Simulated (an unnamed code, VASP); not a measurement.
**Cross-check of ZnS between VASP and the unnamed code**

Aim: how closely do two programs agree when they are given the same cell, functional and k mesh? The cell is taken from a series of runs on this material, whose earlier steps may have relaxed, scaled, displaced or heated it; both programs get it as it stands.

Main program and level: unnamed code; plane waves, with VASP 6.6.1 beside it; PBE.

## 1. Starting point

Symmetry: I-4m2, No. 119, tetragonal system. The conventional cell has a = 4.003 Å, b = 4.003 Å, c = 5.185 Å, α = 90.00°, β = 90.00°, γ = 90.00°. S has 4 Zn at 2.38 Å nearest. Zn has 4 S at 2.38 Å nearest. Farther neighbours and most contacts between anions are not listed.

## 2. The unnamed code: zone-centre phonons, PBE

The unnamed code runs on its PAW soft_1 files.

Second derivatives magnify differences that forces hide, and they need a tight electronic threshold.

File input.yaml:

```yaml
crystal:
  lattice:
    - [0.0, 2.8307040929, 2.5925433363]
    - [2.8307040929, 0.0, 2.5925433363]
    - [2.8307040929, 2.8307040929, 0.0]
  atoms:
    - { symbol: S, position: [0.0, 0.0, 0.0] }
    - { symbol: Zn, position: [0.75, 0.75, 0.75] }
kpoints:
  mp_grid: { grid: [12, 12, 12] }
hamiltonian:
  xc: pbe
  pseudopotentials: { kind: paw, paw: { folder: soft_1 } }
scf:
  occupations: { method: fixed }
output:
  eigenvalues: true
phonons:
  method: dfpt
  dielectric: true
  rigid_motions: translations
```

The run is started by

```sh
$ dft run input.yaml --threads 4 --pin off --max-ram 10240MiB --backend cpu --events-out ev --progress --plain --runs-dir out
```

Numbers of over 12 decimals in the logs are rounded to 6 here.

The program printed:

```text
Engine: dft, aarch64-unknown-linux-gnu
Pseudopotentials: kind: paw
Pseudopotential: S, paw, valence charge 6, recommended cutoff 420 eV (normal), soft_1/S.paw
Pseudopotential: Zn, paw, valence charge 12, recommended cutoff 420 eV (normal), soft_1/Zn.paw
Functional definition: PBE
  parameter kappa = 0.804
  parameter beta = 0.066725
  exchange = pbe_x(kappa = kappa, mu = beta*pi^2/3)
  correlation = pbe_c(beta = beta)
Crystal: 2 atoms, lattice volume = 41.548 Å³
Basis set: ecut = 420 eV, 821 PW (Γ), exchange–correlation on 54×54×54 points (8 copies of the dense FFT grid, shifted against one another)
Bands: 13, of which v1, the nominal top of the filled ones, is band 9 counted from 1 (8 counted from 0)
Symmetry: 8 space group operations
k-points: 868 of 1728 (irreducible under 1 space group operation, time reversal used)
Non-local potential: S, projectors of the file, l = 0: 2, l = 1: 2, l = 2: 1
Non-local potential: Zn, projectors of the file, l = 0: 2, l = 1: 2, l = 2: 3, l = 3: 1
PAW form: soft (Blöchl's): semilocal exchange-correlation on the pseudo side does not see the compensation charge
PAW one-centre angular grid: S, 110 points (default); XC on 64 Gauss nodes
PAW one-centre angular grid: Zn, 590 points (default); XC on 64 Gauss nodes
Initial density: superposition of atomic densities (chi_scale 0.1, normalization cell, long waves kept (reshape's long-wave potential 0.00 eV rms))
Initial wavefunctions: pseudopotential atomic-orbital guess
Functional: x = pbe(κ = 0.804, μ = 0.219515), c = pbe(β = 0.066725)
SCF iter   1: F=—  HF=-4222.797529 eV  |F-HF|=—  |Δ(HF+E_count)|=         —  Δρ=4.12e-2  dr2=4.17e-1  ethr=3.10e-3  ⟨swp⟩=5.1  Hψ=67063  notcnv=0  defer=1704
preconditioner: auto → none  [insulator: Δε(μ)=1.898 eV  Ē_g=12.311 eV  n_scr=12 (ndim 8)  ℏωp=24.4 eV  f_vac=0.000  ε∞_Penn≈4.9]
SCF iter   2: F=—  HF=-4222.715474 eV  |F-HF|=—  |Δ(HF+E_count)|=   8.21e-2  Δρ=1.39e-2  dr2=4.58e-2  ethr=2.32e-3  ⟨swp⟩=2.0  Hψ=26938  notcnv=0  defer=1706
SCF iter   3: F=—  HF=-4222.706456 eV  |F-HF|=—  |Δ(HF+E_count)|=   9.02e-3  Δρ=1.02e-2  dr2=2.10e-2  ethr=2.55e-4  ⟨swp⟩=2.0  Hψ=20010  notcnv=0  defer=1722
SCF iter   4: F=—  HF=-4222.703405 eV  |F-HF|=—  |Δ(HF+E_count)|=   3.05e-3  Δρ=2.32e-3  dr2=1.76e-3  ethr=1.17e-4  ⟨swp⟩=2.0  Hψ=26882  notcnv=0  defer=1730
SCF iter   5: F=—  HF=-4222.703300 eV  |F-HF|=—  |Δ(HF+E_count)|=   1.04e-4  Δρ=6.08e-4  dr2=8.65e-5  ethr=9.76e-6  ⟨swp⟩=2.2  Hψ=18924  notcnv=0  defer=1736
SCF iter   6: F=—  HF=-4222.703340 eV  |F-HF|=—  |Δ(HF+E_count)|=   3.97e-5  Δρ=8.70e-5  dr2=1.52e-6  ethr=4.81e-7  ⟨swp⟩=2.8  Hψ=19862  notcnv=0  defer=994
SCF iter   7: F=—  HF=-4222.703340 eV  |F-HF|=—  |Δ(HF+E_count)|=   2.70e-7  Δρ=1.13e-5  dr2=3.98e-8  ethr=8.42e-9  ⟨swp⟩=2.0  Hψ=17545  notcnv=0
SCF iter   8: F=—  HF=-4222.703340 eV  |F-HF|=—  |Δ(HF+E_count)|=   1.06e-8  Δρ=1.08e-6  dr2=4.46e-10  ethr=2.21e-10  ⟨swp⟩=2.0  Hψ=18351  notcnv=0
SCF iter   9: F=-4222.703340 eV  HF=-4222.703340 eV  |F-HF|=4.91e-11  |Δ(HF+E_count)|=  1.21e-10  Δρ=3.17e-7  dr2=1.79e-11  ethr=1.00e-12  ⟨swp⟩=9.1  Hψ=84902  notcnv=0
SCF 1 converged in 9 iterations: F = -4222.703340 eV  dr2 = 1.79e-11
  greatest PAW one-centre occupation: 0.984 electrons in one spin orbital (limit 2), on the Zn atom at site 1 (counted from 0), in its partial waves of l = 2
NSCF: frozen V_eff on 3 k-points
DFPT response loops at Γ: preconditioner auto → none (the input reference at scf.mixing.eps_inf says where Resta's filter doesn't serve); β = 0.50; Broyden in place of MSR1
── the response to a field inside a basis, on 12×12×12 k-points: an SCF that follows is theirs, and a resumed run solves both again ──
Bands: 10, of which v1, the nominal top of the filled ones, is band 9 counted from 1 (8 counted from 0)
k-points: 468 of 1728 (irreducible under 2 space group operations, time reversal used)
Initial density: handed on by an earlier stage of this run
Initial wavefunctions: pseudopotential atomic-orbital guess (no wavefunctions were taken with the density)
Eigensolver: Dense (468 Hₖ)
SCF iter   1: F=—  HF=-4222.703748 eV  |F-HF|=—  |Δ(HF+E_count)|=         —  Δρ=3.47e-4  dr2=1.83e-5  ethr=1.00e-1
preconditioner: auto → none  [insulator: Δε(μ)=1.897 eV  Ē_g=9.577 eV  n_scr=12 (ndim 8)  ℏωp=24.4 eV  f_vac=0.032  ε∞_Penn≈7.5]
SCF iter   2: F=—  HF=-4222.703744 eV  |F-HF|=—  |Δ(HF+E_count)|=   4.74e-6  Δρ=3.88e-4  dr2=2.69e-5  ethr=1.01e-7
SCF iter   3: F=—  HF=-4222.703758 eV  |F-HF|=—  |Δ(HF+E_count)|=   1.42e-5  Δρ=3.53e-4  dr2=3.05e-5  ethr=1.01e-7
SCF iter   4: F=-4222.703743 eV  HF=-4222.703743 eV  |F-HF|=2.09e-8  |Δ(HF+E_count)|=   1.52e-5  Δρ=1.64e-5  dr2=5.94e-8  ethr=1.01e-7
SCF 1 converged in 4 iterations: F = -4222.703743 eV  dr2 = 5.94e-8
DFPT response loops at Γ: mixed as the last ones told, above
SCF converged after 9 iterations
Free energy (F): -4222.703340 eV
Harris-Foulkes:  -4222.703340 eV  (|F-HF|=4.91e-11)
Internal energy: -4222.703340 eV  (E = F + TS)
E sigma→0 (E₀):  -4222.703340 eV
Fermi energy:    5.276790 eV
--- Per-component energies (eV) ---
  E_band       = -3.903182
  E_kinetic    = 251.587011
  E_local      = -2298.367700  (includes V_loc(G=0)·N_el)
  E_nonlocal   = 855.111909
  E_hartree    = 875.414640
  E_xc         = -166.646939
  E_vxc        = -132.778574  (∫ρ·V_xc dr)
  E_paw        = -2506.663317  (= ΣΔE_a)
  E_vpaw       = -430.284628  (= ΣTr[D̂ρ^β])
  E_aug_tail   = -0.000261  (compensation charges beyond the density's cutoff)
  E_ewald      = -1233.138683
  E_smearing   = -0.000000  (= −TS)
  E_closure    = 0.000000  (closes the sum)
  Σ components = -4222.703340   (vs F -4222.703340, Δ=0.00e0)
--- Band table (eV; the first three rows and the last of 868) ---
  k-point 0: bands = [... 5 lower, -0.5864, 5.0263, 5.0263, 5.2768, 6.9727, 11.5644, 11.5733, 11.5733]
  k-point 1: bands = [... 5 lower, -0.5880, 4.5149, 4.9547, 5.1577, 7.4509, 11.4249, 11.6712, 11.7294]
  k-point 2: bands = [... 5 lower, -0.5913, 3.4822, 4.7695, 5.0120, 8.1117, 11.3543, 11.8675, 12.0810]
  k-point 867: bands = [... 5 lower, -0.4140, 0.1907, 4.1173, 4.5344, 8.2283, 11.7095, 12.5161, 13.8122]
--- Phonons (Γ-DFPT): 4 representative perturbations + reference, on 868 of 1728 k-points (Σ response iterations 14) ---
  k mesh reduced under 1 symmetry operation, with k and −k counted as one. Each operation leaves every solved perturbation unchanged. A smaller set is not considered because the run solves the response to a homogeneous field
  ASR residual: 2.545e-4 → 0.000e0 eV/Å²; symmetrization residual: 8.509e-6 eV/Å²
  ASR residual per site (eV/Å²): 3.95e-5 2.54e-4
  Γ frequencies (cm⁻¹): 0.00 0.00 0.00 240.25 245.15 245.15
  ε∞ (high-frequency dielectric tensor):
        6.135478    -0.000000     0.000000
       -0.000000     6.135478     0.000000
        0.000000     0.000000     5.805192
  ε⁰ (static dielectric tensor: ions relaxed, cell fixed):
       10.373006     0.000000    -0.000000
        0.000000    10.373006     0.000000
       -0.000000     0.000000     9.296202
  ε⁰ − ε∞ (ionic part):
        4.237528     0.000000    -0.000000
        0.000000     4.237528     0.000000
       -0.000000     0.000000     3.491009
  softest optical mode at Γ: 240.25 cm⁻¹; the repairs (sum rule, projections) moved no ω² at Γ by more than (1.22 cm⁻¹)²
  Born effective charges Z* (e; rows j = field, columns β = displacement):
    site 0:
        -2.15073    0.00000    0.00000
        -0.00000   -2.15073   -0.00000
         0.00000   -0.00000   -1.91308
    site 1:
         2.15073    0.00000   -0.00000
         0.00000    2.15073    0.00000
        -0.00000    0.00000    1.91308
  Z* charge neutrality: 5.721e-4 e pre-enforcement
  solved inside a basis spanned on kpoints, on 12×12×12 k-points, its susceptibility summed on 16×16×16: ε∞ is read to err by 1.6e-2, Z* by 1.3e-2 e (field_mesh: kpoints solves on kpoints); Z* is corrected for what the basis lacks
  optical modes at Γ without the LO–TO term, one row a degenerate level:
      ω (cm⁻¹)  modes    IR ((D/Å)²/amu)
        240.25      1             3.9252
        245.15      2             9.9219
  optical modes at Γ + LO–TO along q̂ = [1.0000, 0.0000, 0.0000]:
      ω (cm⁻¹)  modes    IR ((D/Å)²/amu)
        240.25      1             3.9252
        245.15      1             4.9609
        318.76      1             4.9609
  optical modes at Γ + LO–TO along q̂ = [0.0000, 1.0000, 0.0000]:
      ω (cm⁻¹)  modes    IR ((D/Å)²/amu)
        240.25      1             3.9252
        245.15      1             4.9609
        318.76      1             4.9609
  optical modes at Γ + LO–TO along q̂ = [0.0000, 0.0000, 1.0000]:
      ω (cm⁻¹)  modes    IR ((D/Å)²/amu)
        245.15      2             9.9219
        304.02      1             3.9252
```

It took 2.2 min on 4 threads of Arm Neoverse V1, shared host; peak memory 1.9 GiB.

The column dr2 measures how far the density is from self-consistency, as an energy; F and HF (Harris–Foulkes) agree once it is small.

(Part 1 of 2 ends here.)

[Lines on the potential files, build, host, timing and source positions are cut from VASP's logs without a mark.]

[Logs are printed without paths, hosts, clocks, repeated set-up lines and the standing remarks that a program may print on its own settings, such as how far it seeks lower states.]

[Hosts, paths, dates, database ids (printed as entryN), source tags and the programs' standing remarks are cut or masked in the printed files.]

[VASP runs that did not converge can be left out without a line of their own.]
